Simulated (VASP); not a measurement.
# GaPO4 (P3_121) in VASP: electric field gradients with r2SCAN

Aim: the electric field gradients of GaPO4 with r2SCAN.

Everything below comes from runs of VASP 6.6.1. Logs are shortened: lines on timing, memory, paths and dates and some standing lists are left out, and cuts for length are marked.

## (1) The cell of the first run

Symmetry: P3_121, No. 152, trigonal system. Conventional cell: a = 4.896 Å, b = 4.896 Å, c = 11.090 Å, α = 90.00°, β = 90.00°, γ = 120.00°. Ga (site symmetry 2) has 4 O at 1.82 to 1.83 Å within 2.4 Å. Within 2.0 Å of P (site symmetry 2) lie 4 O at 1.53 Å. O (site symmetry 1) has 1 P at 1.53 Å and 1 Ga at 1.83 Å within 2.0 Å. Within 2.0 Å of O (site symmetry 1) lie 1 P at 1.53 Å and 1 Ga at 1.82 Å.

## (2) Electric field gradients, r2SCAN

File POSCAR:

```
GaPO4
1.0
    4.8963178993      0.0000000000      0.0000000000
   -2.4481589497      4.2403356858      0.0000000000
    0.0000000000      0.0000000000     11.0896951000
Ga P O
3 3 12
Direct
    0.5446726500      0.5446726500      0.5000000000
    0.0000000000      0.4553273500      0.1666666667
    0.4553273500      0.0000000000      0.8333333333
    0.5451589500      0.5451589500      0.0000000000
    0.0000000000      0.4548410500      0.6666666667
    0.4548410500      0.0000000000      0.3333333333
    0.2742313100      0.4076347000      0.6289035000
    0.5923653000      0.8665966100      0.9622368333
    0.1334033900      0.7257686900      0.2955701667
    0.8665966100      0.5923653000      0.0377631667
    0.7257686900      0.1334033900      0.7044298333
    0.4076347000      0.2742313100      0.3710965000
    0.4083372900      0.3211052200      0.8922647000
    0.6788947800      0.0872320700      0.2255980333
    0.9127679300      0.5916627100      0.5589313667
    0.0872320700      0.6788947800      0.7744019667
    0.5916627100      0.9127679300      0.4410686333
    0.3211052200      0.4083372900      0.1077353000
```

File INCAR.step1:

```
SYSTEM = GaPO4
ALGO = Normal
EDIFF = 1E-4
ENCUT = 520
GGA = PE
ISMEAR = -1
LASPH = .True.
LCHARG = .False.
LREAL = Auto
LWAVE = .True.
NBANDS = 78
NELM = 100
PREC = Accurate
SIGMA = 0.02
```

File INCAR.step2:

```
SYSTEM = GaPO4
ALGO = Normal
EDIFF = 1E-8
ENCUT = 520
ISIF = 2
ISMEAR = -1
ISTART = 1
LASPH = .True.
LCHARG = .False.
LEFG = .True.
LMIXTAU = .True.
LREAL = Auto
LWAVE = .False.
METAGGA = R2SCAN
NBANDS = 78
NELM = 100
PREC = Accurate
SIGMA = 0.02
```

File KPOINTS:

```
k-points
0
Gamma
  5 5 2
  0 0 0
```

Potentials or basis: VASP PAW PBE potentials, release 64 (Ga_d, P, O).

Command:

```sh
> cat potpaw_PBE.64/Ga_d/POTCAR potpaw_PBE.64/P/POTCAR potpaw_PBE.64/O/POTCAR > POTCAR
> cp INCAR.step1 INCAR
> mpirun -np 1 vasp_std > vasp.out
> cp INCAR.step2 INCAR
> mpirun -np 1 vasp_std > vasp.out
```

OUTCAR:

```text
SYSTEM = GaPO4
   EDIFF = 1E-8
   ENCUT = 520
   ISIF = 2
   ISMEAR = -1
   ISTART = 1
   LASPH = .True.
   LREAL = Auto
   METAGGA = R2SCAN
   NELM = 100
   PREC = Accurate

 ion  position               nearest neighbor table
   1  0.545  0.545  0.500-  15 1.82  17 1.82   7 1.83  12 1.83
   2  0.000  0.455  0.167-  14 1.82  18 1.82   9 1.83  10 1.83
   3  0.455  0.000  0.833-  16 1.82  13 1.82  11 1.83   8 1.83
   4  0.545  0.545  0.000-  10 1.53   8 1.53  18 1.53  13 1.53
   5  0.000  0.455  0.667-  11 1.53   7 1.53  16 1.53  15 1.53
   6  0.455  0.000  0.333-   9 1.53  12 1.53  14 1.53  17 1.53
   7  0.274  0.408  0.629-   5 1.53   1 1.83
   8  0.592  0.867  0.962-   4 1.53   3 1.83
   9  0.133  0.726  0.296-   6 1.53   2 1.83
  10  0.867  0.592  0.038-   4 1.53   2 1.83
  11  0.726  0.133  0.704-   5 1.53   3 1.83
  12  0.408  0.274  0.371-   6 1.53   1 1.83
  13  0.408  0.321  0.892-   4 1.53   3 1.82
  14  0.679  0.087  0.226-   6 1.53   2 1.82
  15  0.913  0.592  0.559-   5 1.53   1 1.82
  16  0.087  0.679  0.774-   5 1.53   3 1.82
  17  0.592  0.913  0.441-   6 1.53   1 1.82
  18  0.321  0.408  0.108-   4 1.53   2 1.82

  LATTYP: Found a hexagonal cell.
 ALAT       =     4.8963178993
 C/A-ratio  =     2.2649050425

  Lattice vectors:

 A1 = (   4.8963178993,   0.0000000000,   0.0000000000)
 A2 = (  -2.4481589497,   4.2403356858,   0.0000000000)
 A3 = (   0.0000000000,   0.0000000000,  11.0896951000)

Analysis of symmetry for initial positions (statically):
=====================================================================
 Subroutine PRICEL returns:
 Original cell was already a primitive cell.

 Routine SETGRP: Setting up the symmetry group for a
 hexagonal supercell.

 Subroutine GETGRP returns: Found  6 space group operations
 (whereof  2 operations were pure point group operations)
 out of a pool of 24 trial point group operations.

The static configuration has the point symmetry C_2 .
 The point group associated with its full space group is D_3 .

Analysis of symmetry for dynamics (positions and initial velocities):
=====================================================================
 Subroutine PRICEL returns:
 Original cell was already a primitive cell.

 Routine SETGRP: Setting up the symmetry group for a
 hexagonal supercell.

 Subroutine GETGRP returns: Found  6 space group operations
 (whereof  2 operations were pure point group operations)
 out of a pool of 24 trial point group operations.

The dynamic configuration has the point symmetry C_2 .
 The point group associated with its full space group is D_3 .

 Subroutine INISYM returns: Found  6 space group operations
 (whereof  2 operations are pure point group operations),
 and found     1 'primitive' translations

----------------------------------------------------------------------------------------

                                     Primitive cell

  volume of cell :     230.2446

  direct lattice vectors                    reciprocal lattice vectors
     4.896317899  0.000000000  0.000000000     0.204235105  0.117915193  0.000000000
    -2.448158950  4.240335686  0.000000000     0.000000000  0.235830386  0.000000000
     0.000000000  0.000000000 11.089695100     0.000000000  0.000000000  0.090173805

  length of vectors
     4.896317899  4.896317899 11.089695100     0.235830386  0.235830386  0.090173805

  position of ions in fractional coordinates (direct lattice)
     0.544672650  0.544672650  0.500000000
     0.000000000  0.455327350  0.166666667
     0.455327350  0.000000000  0.833333333
     0.545158950  0.545158950  0.000000000
     0.000000000  0.454841050  0.666666667
     0.454841050  0.000000000  0.333333333
[... 10 lines left out ...]
     0.591662710  0.912767930  0.441068633
     0.321105220  0.408337290  0.107735300

  ion indices of the primitive-cell ions
   primitive index   ion index
                 1           1
                 2           2
                 3           3
                 4           4
                 5           5
                 6           6
[... 10 lines left out ...]
                17          17
                18          18

----------------------------------------------------------------------------------------

 KPOINTS: k-points

Automatic generation of k-mesh.
 Grid dimensions read from file:
 generate k-points for:    5    5    2

 Generating k-lattice:

  Cartesian coordinates                     Fractional coordinates (reciprocal lattice)
[... 32 lines left out ...]
   ions per type =               3   3  12
   NGX,Y,Z   is equivalent  to a cutoff of  12.22, 12.22, 12.59 a.u.
   NGXF,Y,Z  is equivalent  to a cutoff of  24.45, 24.45, 25.18 a.u.
 SYSTEM =  GaPO4
   PREC   = accura    normal or accurate (medium, high low for compatibility)
   ISTART =      1    job   : 0-new  1-cont  2-samecut
   ICHARG =      0    charge: 1-file 2-atom 10-const
   ISPIN  =      1    spin polarized calculation?
   LNONCOLLINEAR =      F non collinear calculations
   LSORBIT =      F    spin-orbit coupling
   LASPH  =      T    aspherical Exc in radial PAW
   ENCUT  =  520.0 eV  38.22 Ry    6.18 a.u.   9.10  9.10 20.62*2*pi/ulx,y,z
   NELM   =    100;   NELMIN=  2; NELMDL=  0     # of ELM steps
   EDIFF  = 0.1E-07   stopping-criterion for ELM
   LREAL  =      T    real-space projection
   EDIFFG = 0.1E-06   stopping-criterion for IOM
   NSW    =      0    number of steps for IOM
   IBRION =     -1    ionic relax: 0-MD 1-quasi-New 2-CG
   NFREE  =      0    steps in history (QN), initial steepest desc. (CG)
   ISIF   =      2    stress and relaxation
   ISYM   =      2    0-nonsym 1-usesym 2-fastsym
   POTIM  = 0.5000    time-step for ionic-motion
   TEBEG  =    0.0;   TEEND  =   0.0 temperature during run
   PSTRESS=    0.0 pullay stress
   NELECT =     126.0000    total number of electrons
   NUPDOWN=      -1.0000    fix difference up-down
   EMIN   =  10.00;   EMAX   =-10.00  energy-range for DOS
   EFERMI =   0.00;   METHOD = LEGACY
   ISMEAR =    -1;   SIGMA  =   0.02  broadening in eV -4-tet -1-fermi 0-gaus
   EFERMI_NEDOS =   21; number of points for ismear=-14 and -15
   IALGO  =     38    algorithm
   IMIX   =      4    mixing-type and parameters
     AMIX     =   0.40;   BMIX     =  1.00
     AMIX_MAG =   1.60;   BMIX_MAG =  1.00
  volume/ion in A,a.u.               =      12.79        86.32
  Fermi-wavevector in a.u.,A,eV,Ry     =   1.339066  2.530467 24.396562  1.793097
  Thomas-Fermi vector in A             =   2.467487
   LORBIT       =      0    0 simple, 1 ext, 2 COOP (PROOUT), +10 PAW based schemes
   METAGGA = R2SCAN    functional components
   LHFCALC =     F    Hartree Fock is set to
   AEXX    =    0.0000 exact exchange contribution
   IVDW    =     0    specifies the selected vdW correction
   LEPSILON=     F    determine dielectric tensor
   LRPA    =     F    only Hartree local field effects (RPA)
 non-spin polarized calculation
  energy-cutoff  :      520.00
  volume of cell :      230.24
 maximum number of plane-waves:      6222
   NGX = 19   NGY = 19   NGZ = 41

 number of electron     125.9999966 magnetization

 Free energy of the ion-electron system (eV)
  ---------------------------------------------------
  ext. energy  EPLUGINS =         0.00000000
  ---------------------------------------------------
  free energy    TOTEN  =      -174.79984220 eV

  energy without entropy =     -174.79984220  energy(sigma->0) =     -174.79984220

 E-fermi :   0.8616     XC(G=0): -10.2023

 val. band max:        0.3701938750   @ k =   0.4000   0.2000   0.0000
 cond. band min:       5.7462708379   @ k =   0.0000   0.0000   0.0000
 fundamental gap:      5.3760769629
 Fermi energy:         0.8615962557

 k-point     1 :       0.0000    0.0000    0.0000
  band No.  band energies     occupation
      1     -21.0709      2.00000
      2     -20.8750      2.00000
      3     -20.8750      2.00000
      4     -18.6574      2.00000
      5     -18.6574      2.00000
      6     -18.4476      2.00000
[... 769 lines left out ...]
     74      11.2896      0.00000
     75      11.3588      0.00000
 [bands above 75 left out]

------------------------ aborting loop because EDIFF is reached ----------------------------------------

  FORCE on cell =-STRESS in cart. coord.  units (eV):
  Direction    XX          YY          ZZ          XY          YZ          ZX
  --------------------------------------------------------------------------------------
  -------------------------------------------------------------------------------------
  Total        0.3596597      0.3596597      0.1833871     -0.0000000      0.0000000      0.0000000
  in kB        2.5027235      2.5027235      1.2761154     -0.0000000      0.0000000      0.0000000
  external PRESSURE =       2.0938541 kB  Pullay stress =       0.0000000 kB

 VOLUME and BASIS-vectors are now :
 -----------------------------------------------------------------------------
  energy-cutoff  :      520.00
  volume of cell :      230.24
      direct lattice vectors                 reciprocal lattice vectors
     4.896317899  0.000000000  0.000000000     0.204235105  0.117915193  0.000000000
    -2.448158950  4.240335686  0.000000000     0.000000000  0.235830386  0.000000000
     0.000000000  0.000000000 11.089695100     0.000000000  0.000000000  0.090173805

 POSITION                                       TOTAL-FORCE (eV/Angst)
 -----------------------------------------------------------------------------------
      1.33345      2.30959      5.54485        -0.007058     -0.012224     -0.000000
     -1.11471      1.93074      1.84828        -0.007058      0.012224     -0.000000
      2.22943      0.00000      9.24141         0.014115      0.000000     -0.000000
      1.33464      2.31166      0.00000         0.008553      0.014815     -0.000000
     -1.11352      1.92868      7.39313         0.008553     -0.014815     -0.000000
      2.22705      0.00000      3.69657        -0.017107      0.000000     -0.000000
[... 10 lines left out ...]
      0.66237      3.87044      4.89132         0.009811      0.001698      0.015526
      0.57256      1.73149      1.19475        -0.003435     -0.009345      0.015526
 -----------------------------------------------------------------------------------
    total drift:                                0.000271      0.000468      0.000002

  FREE ENERGIE OF THE ION-ELECTRON SYSTEM (eV)
  ---------------------------------------------------
  free  energy   TOTEN  =      -174.7998422036 eV

  energy  without entropy=     -174.7998422036  energy(sigma->0) =     -174.79984220

 Electric field gradients (V/A^2)
---------------------------------------------------------------------
 ion       V_xx      V_yy      V_zz      V_xy      V_xz      V_yz
---------------------------------------------------------------------
   1      -1.528    18.225   -16.697    17.107    -5.839     3.371
   2      -1.528    18.226   -16.698   -17.106     5.839     3.371
   3      28.102   -11.404   -16.698     0.000     0.000    -6.742
   4      -1.052     2.281    -1.229     2.886    -1.986     1.147
   5      -1.052     2.281    -1.229    -2.886     1.986     1.147
   6       3.947    -2.718    -1.229     0.000     0.000    -2.294
[... 10 lines left out ...]
  17     -19.712     3.251    16.461   -43.085    74.207   -46.807
  18      34.823   -51.285    16.462    11.596   -77.639   -40.861
---------------------------------------------------------------------

 Electric field gradients after diagonalization (V/A^2)
 (convention: |V_zz| > |V_xx| > |V_yy|)
----------------------------------------------------------------------
 ion       V_xx      V_yy      V_zz     asymmetry (V_yy - V_xx)/ V_zz
----------------------------------------------------------------------
   1     -21.294    -6.808    28.101       0.515
   2     -21.294    -6.808    28.102       0.516
   3     -21.294    -6.808    28.102       0.516
   4       3.947     0.438    -4.385       0.800
   5       3.947     0.438    -4.385       0.800
   6       3.947     0.438    -4.385       0.800
[... 10 lines left out ...]
  17     -78.450   -33.392   111.841       0.403
  18     -78.451   -33.389   111.840       0.403
----------------------------------------------------------------------

           NMR quadrupolar parameters

 Cq : quadrupolar parameter    Cq=e*Q*V_zz/h
 eta: asymmetry parameters     (V_yy - V_xx)/ V_zz
 Q  : nuclear electric quadrupole moment in mb (millibarn)
----------------------------------------------------------------------
 ion       Cq(MHz)       eta       Q (mb)
----------------------------------------------------------------------
   1       0.068       0.515       1.000
   2       0.068       0.516       1.000
   3       0.068       0.516       1.000
   4      -0.011       0.800       1.000
   5      -0.011       0.800       1.000
   6      -0.011       0.800       1.000
[... 10 lines left out ...]
  17       0.270       0.403       1.000
  18       0.270       0.403       1.000
----------------------------------------------------------------------
```

Wall time 13 min (1 thread of AMD EPYC 9R45 (Zen 5), shared host); peak memory 0.37 GiB.

What came out:

```
Free energy                             : -174.7998 eV
Pressure                                : 0.2 GPa
Largest force                           : 0.030 eV/Å
Band gap on the k mesh                  : 5.38 eV (least direct gap 5.47 eV)
Largest electric field gradient by atom : Ga +28.1; P -4.4; O +109.7, +111.8 (each value once) V/Å²
```

Forces on the atoms (eV/Å):
```
Ga  -0.007 -0.012  0.000
Ga  -0.007  0.012  0.000
Ga   0.014  0.000  0.000
P    0.009  0.015  0.000
P    0.009 -0.015  0.000
P   -0.017  0.000  0.000
O    0.025  0.006 -0.015
O   -0.018  0.019 -0.015
O   -0.007 -0.025 -0.015
O    0.025 -0.006  0.015
O   -0.018 -0.019  0.015
O   -0.007  0.025  0.015
O   -0.006 -0.008 -0.016
O    0.010 -0.002 -0.016
O   -0.003  0.009 -0.016
O   -0.006  0.008  0.016
O    0.010  0.002  0.016
O   -0.003 -0.009  0.016
```

Electric field gradients, principal values (V/Å²):
| atom | least | middle | greatest (by size) |
| --- | --- | --- | --- |
| 1 Ga | -6.808 | -21.294 | 28.101 |
| 2 Ga | -6.808 | -21.294 | 28.102 |
| 3 Ga | -6.808 | -21.294 | 28.102 |
| 4 P | 0.438 | 3.947 | -4.385 |
| 5 P | 0.438 | 3.947 | -4.385 |
| 6 P | 0.438 | 3.947 | -4.385 |
| 7 O | -36.553 | -73.120 | 109.673 |
| 8 O | -36.554 | -73.119 | 109.673 |
| 9 O | -36.554 | -73.119 | 109.673 |
| 10 O | -36.554 | -73.119 | 109.673 |
| 11 O | -36.554 | -73.119 | 109.673 |
| 12 O | -36.553 | -73.120 | 109.673 |
| 13 O | -33.389 | -78.451 | 111.840 |
| 14 O | -33.390 | -78.449 | 111.840 |
| 15 O | -33.392 | -78.450 | 111.841 |
| 16 O | -33.390 | -78.449 | 111.840 |
| 17 O | -33.392 | -78.450 | 111.841 |
| 18 O | -33.389 | -78.451 | 111.840 |

Caveat: without QUAD_EFG the Cq values of the log hold for a quadrupole moment of 1 mb, not for the nuclei; the PAW data sets were made with another functional, which shifts forces and pressure a little. A k mesh can miss the band edges.
